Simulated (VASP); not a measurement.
# Li9La4Bi6 (a cell with a defect) in VASP: single point with PBEsol

Aim: the single point of Li9La4Bi6 (a cell with a defect) with PBEsol.

All numbers are computed with VASP 6.6.1; they aren't measurements. Logs are shortened: lines on timing, memory, paths and dates and some standing lists are left out, and cuts for length are marked.

**1. The cell of the first run**

The cell holds a defect, 19 atoms: a = 7.463 Å, b = 8.121 Å, c = 8.121 Å, α = 120.00°, β = 90.00°, γ = 90.00°.

**2. Single point, PBEsol**

INCAR reads:

```
SYSTEM = Li9La4Bi6
ALGO = All ; EDIFF = 1E-6
ENCUT = 800 ; GGA = PS
GGA_COMPAT = .FALSE. ; ISEARCH = 1
ISIF = 2 ; ISMEAR = 0
KPAR = 4 ; LASPH = .TRUE.
LCHARG = .FALSE. ; LMAXMIX = 6
LREAL = .FALSE. ; LWAVE = .FALSE.
NBANDS = 96 ; NELM = 300
PREC = Accurate ; SIGMA = 0.05
```

KPOINTS reads:

```
k-points
0
G
  3 3 3
  0 0 0
```

POSCAR reads:

```
Li9La4Bi6
1.0
    0.0000000000      0.0000000000     -7.4627867622
    0.0000000000      8.1211326519      0.0000000000
    7.0331071840     -4.0605663259      0.0000000000
Li La Bi
9 4 6
Direct
    0.4624256896      0.6447840912      1.3127869636
    0.3077534900      0.6370688147      0.6324275708
    0.3077582155     -0.0355739099      0.3050655666
    0.6213451306      0.2947363731      0.2880087454
    0.6213449831      0.6200098532      0.9627407426
    0.8373774030     -0.0545104052      0.6134903482
    0.4789205780     -0.0645286610     -0.0213131078
    0.4789201255      0.3106920992      0.6034757513
    0.5343605045      0.9583457392      0.6263458406
    0.9561939558      0.3203000437      0.6283817316
    0.9588226614      0.5910627658      0.2590651993
    0.9561955074     -0.0396167881     -0.0116985120
    0.2969811815      0.2816753210      0.9496772713
    0.7069184186      0.2679519810      0.9359516212
    0.6921310069      0.6389177760      0.6279798264
    0.6921320300     -0.0400222965      0.3069187747
    0.2268454811      0.2954592222      0.3223366520
    0.2268436413      0.6543326362      0.9634584829
    0.1836405960     -0.0766356167      0.5913618730
```

Potentials or basis: VASP PAW PBE potentials, release 64 (Li_sv, La, Bi_d).

Launch:

```sh
$ cat potpaw_PBE.64/Li_sv/POTCAR potpaw_PBE.64/La/POTCAR potpaw_PBE.64/Bi_d/POTCAR > POTCAR
$ mpirun -np 4 vasp_std > vasp.out
```

OUTCAR:

```text
SYSTEM = Li9La4Bi6
   EDIFF = 1E-6
   ENCUT = 800
   GGA = PS
   ISIF = 2
   ISMEAR = 0
   LASPH = .TRUE.
   LREAL = .FALSE.
   NELM = 300
   PREC = Accurate

 ion  position               nearest neighbor table
   1  0.462  0.645  0.313-   9 2.60  19 3.07  15 3.10  16 3.10
   2  0.308  0.637  0.632-  19 2.67  18 2.69  17 2.72  15 2.87
   3  0.308  0.964  0.305-  19 2.67  17 2.69  18 2.72  16 2.87
   4  0.621  0.295  0.288-  15 2.83  14 2.83  16 2.85  17 2.96
   5  0.621  0.620  0.963-  16 2.83  14 2.83  15 2.85  18 2.96
   6  0.837  0.945  0.613-   9 2.26  19 2.59  16 2.77  15 2.77  14 2.79  11 3.02  10 3.11  12 3.11

   7  0.479  0.935  0.979-  18 2.91  16 3.02  15 3.10
   8  0.479  0.311  0.603-  17 2.91  15 3.02  16 3.10
   9  0.534  0.958  0.626-   6 2.26   1 2.60  19 2.63  14 2.82  16 2.85  15 2.85
  10  0.956  0.320  0.628-   6 3.11  17 3.13  15 3.25  14 3.31  18 3.39  16 3.41  19 3.52
  11  0.959  0.591  0.259-   6 3.02  19 3.18  14 3.23  17 3.36  18 3.36  15 3.45  16 3.45  13 3.56

  12  0.956  0.960  0.988-   6 3.11  18 3.13  16 3.25  14 3.31  17 3.39  15 3.41  19 3.52
  13  0.297  0.282  0.950-  18 3.02  17 3.02  19 3.03  14 3.06  11 3.56
  14  0.707  0.268  0.936-   6 2.79   9 2.82   5 2.83   4 2.83  13 3.06  11 3.23  10 3.31  12 3.31

  15  0.692  0.639  0.628-   6 2.77   4 2.83   5 2.85   9 2.85   2 2.87   8 3.02   7 3.10   1 3.10
                            10 3.25  12 3.41  11 3.45
  16  0.692  0.960  0.307-   6 2.77   5 2.83   4 2.85   9 2.85   3 2.87   7 3.02   8 3.10   1 3.10
                            12 3.25  10 3.41  11 3.45
  17  0.227  0.295  0.322-   3 2.69   2 2.72   8 2.91   4 2.96  13 3.02  10 3.13  11 3.36  12 3.39

  18  0.227  0.654  0.963-   2 2.69   3 2.72   7 2.91   5 2.96  13 3.02  12 3.13  11 3.36  10 3.39

  19  0.184  0.923  0.591-   6 2.59   9 2.63   3 2.67   2 2.67  13 3.03   1 3.07  11 3.18  10 3.52
                            12 3.52

  LATTYP: Found a hexagonal cell.
 ALAT       =     8.1211326519
 C/A-ratio  =     0.9189342278

  Lattice vectors:

 A1 = (   0.0000000000,   8.1211326519,   0.0000000000)
 A2 = (   7.0331071840,  -4.0605663259,   0.0000000000)
 A3 = (   0.0000000000,   0.0000000000,  -7.4627867622)

Analysis of symmetry for initial positions (statically):
=====================================================================
 Subroutine PRICEL returns:
 Original cell was already a primitive cell.

 Routine SETGRP: Setting up the symmetry group for a
 hexagonal supercell.

 Subroutine GETGRP returns: Found  2 space group operations
 (whereof  1 operations were pure point group operations)
 out of a pool of 24 trial point group operations.

The static configuration has the point symmetry C_1 .
 The point group associated with its full space group is C_1h.

Analysis of symmetry for dynamics (positions and initial velocities):
=====================================================================
 Subroutine PRICEL returns:
 Original cell was already a primitive cell.

 Routine SETGRP: Setting up the symmetry group for a
 hexagonal supercell.

 Subroutine GETGRP returns: Found  2 space group operations
 (whereof  1 operations were pure point group operations)
 out of a pool of 24 trial point group operations.

The dynamic configuration has the point symmetry C_1 .
 The point group associated with its full space group is C_1h.

 Subroutine INISYM returns: Found  2 space group operations
 (whereof  1 operations are pure point group operations),
 and found     1 'primitive' translations

----------------------------------------------------------------------------------------

                                     Primitive cell

  volume of cell :     426.2505

  direct lattice vectors                    reciprocal lattice vectors
     0.000000000  0.000000000 -7.462786762     0.000000000  0.000000000 -0.133998201
     0.000000000  8.121132652  0.000000000     0.071092333  0.123135533  0.000000000
     7.033107184 -4.060566326  0.000000000     0.142184667  0.000000000  0.000000000

  length of vectors
     7.462786762  8.121132652  8.121132652     0.133998201  0.142184667  0.142184667

  position of ions in fractional coordinates (direct lattice)
     0.462425690  0.644784091  0.312786964
     0.307753490  0.637068815  0.632427571
     0.307758216  0.964426090  0.305065567
     0.621345131  0.294736373  0.288008745
     0.621344983  0.620009853  0.962740743
     0.837377403  0.945489595  0.613490348
[... 11 lines left out ...]
     0.226843641  0.654332636  0.963458483
     0.183640596  0.923364383  0.591361873

  ion indices of the primitive-cell ions
   primitive index   ion index
                 1           1
                 2           2
                 3           3
                 4           4
                 5           5
                 6           6
[... 11 lines left out ...]
                18          18
                19          19

----------------------------------------------------------------------------------------

 KPOINTS: k-points

Automatic generation of k-mesh.
 Grid dimensions read from file:
 generate k-points for:    3    3    3

 Generating k-lattice:

  Cartesian coordinates                     Fractional coordinates (reciprocal lattice)
     0.000000000  0.000000000 -0.044666067     0.333333333  0.000000000  0.000000000
     0.023697444  0.041045178  0.000000000     0.000000000  0.333333333  0.000000000
     0.047394889  0.000000000  0.000000000     0.000000000  0.000000000  0.333333333

  Length of vectors
     0.044666067  0.047394889  0.047394889

  Shift w.r.t. Gamma in fractional coordinates (k-lattice)
     0.000000000  0.000000000  0.000000000

 Subroutine IBZKPT returns following result:
 ===========================================

 Found     10 irreducible k-points:

 Following reciprocal coordinates:
            Coordinates               Weight
  0.000000  0.000000  0.000000      1.000000
  0.333333  0.000000  0.000000      2.000000
  0.000000  0.333333  0.000000      4.000000
  0.000000 -0.333333  0.333333      2.000000
  0.333333  0.333333  0.000000      4.000000
  0.333333 -0.333333  0.333333      4.000000
  0.333333 -0.333333 -0.000000      4.000000
  0.000000  0.333333  0.333333      2.000000
  0.333333  0.333333  0.333333      2.000000
  0.333333 -0.333333 -0.333333      2.000000
   k-points           NKPTS =     10   k-points in BZ     NKDIM =     10   number of bands    NBANDS=     96
   number of dos      NEDOS =    301   number of ions     NIONS =     19
   total plane-waves  NPLWV = 448000
   dimension x,y,z NGX =    70 NGY =   80 NGZ =   80
   dimension x,y,z NGXF=   140 NGYF=  160 NGZF=  160
   ions per type =               9   4   6
   NGX,Y,Z   is equivalent  to a cutoff of  15.59, 16.38, 16.38 a.u.
   NGXF,Y,Z  is equivalent  to a cutoff of  31.19, 32.75, 32.75 a.u.
 SYSTEM =  Li9La4Bi6
   PREC   = accura    normal or accurate (medium, high low for compatibility)
   ISTART =      0    job   : 0-new  1-cont  2-samecut
   ICHARG =      2    charge: 1-file 2-atom 10-const
   ISPIN  =      1    spin polarized calculation?
   LNONCOLLINEAR =      F non collinear calculations
   LSORBIT =      F    spin-orbit coupling
   LASPH  =      T    aspherical Exc in radial PAW
   ENCUT  =  800.0 eV  58.80 Ry    7.67 a.u.  17.21 18.73 18.73*2*pi/ulx,y,z
   NELM   =    300;   NELMIN=  2; NELMDL= -5     # of ELM steps
   EDIFF  = 0.1E-05   stopping-criterion for ELM
   LREAL  =      F    real-space projection
   EDIFFG = 0.1E-04   stopping-criterion for IOM
   NSW    =      0    number of steps for IOM
   IBRION =     -1    ionic relax: 0-MD 1-quasi-New 2-CG
   NFREE  =      0    steps in history (QN), initial steepest desc. (CG)
   ISIF   =      2    stress and relaxation
   ISYM   =      2    0-nonsym 1-usesym 2-fastsym
   POTIM  = 0.5000    time-step for ionic-motion
   TEBEG  =    0.0;   TEEND  =   0.0 temperature during run
   PSTRESS=    0.0 pullay stress
   NELECT =     161.0000    total number of electrons
   NUPDOWN=      -1.0000    fix difference up-down
   EMIN   =  10.00;   EMAX   =-10.00  energy-range for DOS
   EFERMI =   0.00;   METHOD = LEGACY
   ISMEAR =     0;   SIGMA  =   0.05  broadening in eV -4-tet -1-fermi 0-gaus
   EFERMI_NEDOS =   21; number of points for ismear=-14 and -15
   IALGO  =     58    algorithm
   IMIX   =      4    mixing-type and parameters
     AMIX     =   0.40;   BMIX     =  1.00
     AMIX_MAG =   1.60;   BMIX_MAG =  1.00
  volume/ion in A,a.u.               =      22.43       151.39
  Fermi-wavevector in a.u.,A,eV,Ry     =   1.183392  2.236286 19.053813  1.400416
  Thomas-Fermi vector in A             =   2.319627
   LORBIT       =      0    0 simple, 1 ext, 2 COOP (PROOUT), +10 PAW based schemes
   GGA     = PS    functional components
   LHFCALC =     F    Hartree Fock is set to
   AEXX    =    0.0000 exact exchange contribution
   IVDW    =     0    specifies the selected vdW correction
   LEPSILON=     F    determine dielectric tensor
   LRPA    =     F    only Hartree local field effects (RPA)
 non-spin polarized calculation
 Gauss-broadening in eV      SIGMA  =   0.05
  energy-cutoff  :      800.00
  volume of cell :      426.25
 maximum number of plane-waves:     21941
 NGX is ok and might be reduce to    70
   NGX = 35   NGY = 37   NGZ = 37

 number of electron     161.0000018 magnetization

 Free energy of the ion-electron system (eV)
  ---------------------------------------------------
  ext. energy  EPLUGINS =         0.00000000
  ---------------------------------------------------
  free energy    TOTEN  =       -76.32638953 eV

  energy without entropy =      -76.31640356  energy(sigma->0) =      -76.32139655

 E-fermi :   7.1283     XC(G=0):  -9.7411

 val. band max:        7.1201935349   @ k =   0.3333   0.3333   0.0000
 cond. band min:       7.1365223764   @ k =   0.0000   0.3333   0.0000
 fundamental gap:      0.0163288414
 Fermi energy:         7.1282842420

 k-point     1 :       0.0000    0.0000    0.0000
  band No.  band energies     occupation
      1     -39.4201      2.00000
      2     -39.4197      2.00000
      3     -39.3974      2.00000
      4     -39.0814      2.00000
      5     -39.0138      2.00000
      6     -38.8959      2.00000
[... 939 lines left out ...]
     91       8.5836      0.00000
     92       8.6053      0.00000
 [bands above 92 left out]

------------------------ aborting loop because EDIFF is reached ----------------------------------------

  FORCE on cell =-STRESS in cart. coord.  units (eV):
  Direction    XX          YY          ZZ          XY          YZ          ZX
  --------------------------------------------------------------------------------------
  -------------------------------------------------------------------------------------
  Total       12.6588126     12.3848841     12.0810802      0.2372290      0.6308800      1.0927151
  in kB       47.5815603     46.5519264     45.4099974      0.8916891      2.3713327      4.1072643
  external PRESSURE =      46.5144947 kB  Pullay stress =       0.0000000 kB

 VOLUME and BASIS-vectors are now :
 -----------------------------------------------------------------------------
  energy-cutoff  :      800.00
  volume of cell :      426.25
      direct lattice vectors                 reciprocal lattice vectors
     0.000000000  0.000000000 -7.462786762     0.000000000  0.000000000 -0.133998201
     0.000000000  8.121132652  0.000000000     0.071092333  0.123135533  0.000000000
     7.033107184 -4.060566326  0.000000000     0.142184667  0.000000000  0.000000000

 POSITION                                       TOTAL-FORCE (eV/Angst)
 -----------------------------------------------------------------------------------
      2.19986      3.96628     -3.45098        -0.001390     -0.000803      0.000508
      4.44793      2.60571     -2.29670        -0.000715     -0.002429      0.001882
      2.14556      6.59349     -2.29673        -0.002461      0.000596      0.001882
      2.02560      1.22411     -4.63697        -0.000019     -0.000058     -0.003451
      6.77106      1.12591     -4.63697        -0.000060      0.000013     -0.003451
      4.31474      5.18733     -6.24917         0.001611      0.000930     -0.000064
[... 11 lines left out ...]
      6.77611      1.40174     -1.69289         0.001869     -0.005542      0.003312
      4.15911      5.09750     -1.37047         0.008092      0.004672      0.004095
 -----------------------------------------------------------------------------------
    total drift:                               -0.037670      0.040783     -0.002735

  FREE ENERGIE OF THE ION-ELECTRON SYSTEM (eV)
  ---------------------------------------------------
  free  energy   TOTEN  =       -76.3263895286 eV

  energy  without entropy=      -76.3164039993  energy(sigma->0) =      -76.32139676
```

It took 15 min on 4 MPI ranks of Intel Xeon 6975P-C (Granite Rapids), shared host; peak memory 1.9 GiB.

What came out:

```
Free energy            : -76.3264 eV
Pressure               : 4.7 GPa
Largest force          : 0.012 eV/Å
Band gap on the k mesh : zero (an odd number of electrons rules out a gap without spin polarisation)
```

Forces in eV/Å, atoms in the order of the input:
```
Li  -0.001 -0.001  0.001
Li  -0.001 -0.002  0.002
Li  -0.002  0.001  0.002
Li   0.000  0.000 -0.003
Li   0.000  0.000 -0.003
Li   0.002  0.001  0.000
Li   0.000  0.001  0.000
Li   0.001 -0.001  0.000
Li   0.004  0.002 -0.001
La  -0.004  0.007  0.001
La  -0.004 -0.002  0.000
La   0.004 -0.007  0.001
La  -0.003 -0.002 -0.012
Bi   0.003  0.002  0.003
Bi  -0.001 -0.002  0.000
Bi  -0.003  0.000  0.000
Bi  -0.004  0.004  0.003
Bi   0.002 -0.006  0.003
Bi   0.008  0.005  0.004
```

Levels at points of the mesh, in eV from the Fermi level:
| k point | band 76 | band 77 | band 78 | band 79 | band 80 | band 81 | band 82 | band 83 | band 84 | band 85 |
| --- | --- | --- | --- | --- | --- | --- | --- | --- | --- | --- |
| (0.00, 0.00, 0.00) | -1.87 | -1.16 | -1.10 | -0.83 | -0.01 | 0.15 | 0.37 | 0.42 | 0.57 | 0.75 |

Caveat: the PAW data sets were made with another functional, which shifts forces and pressure a little; spin-orbit coupling is left out, which moves the levels of the heavy elements.
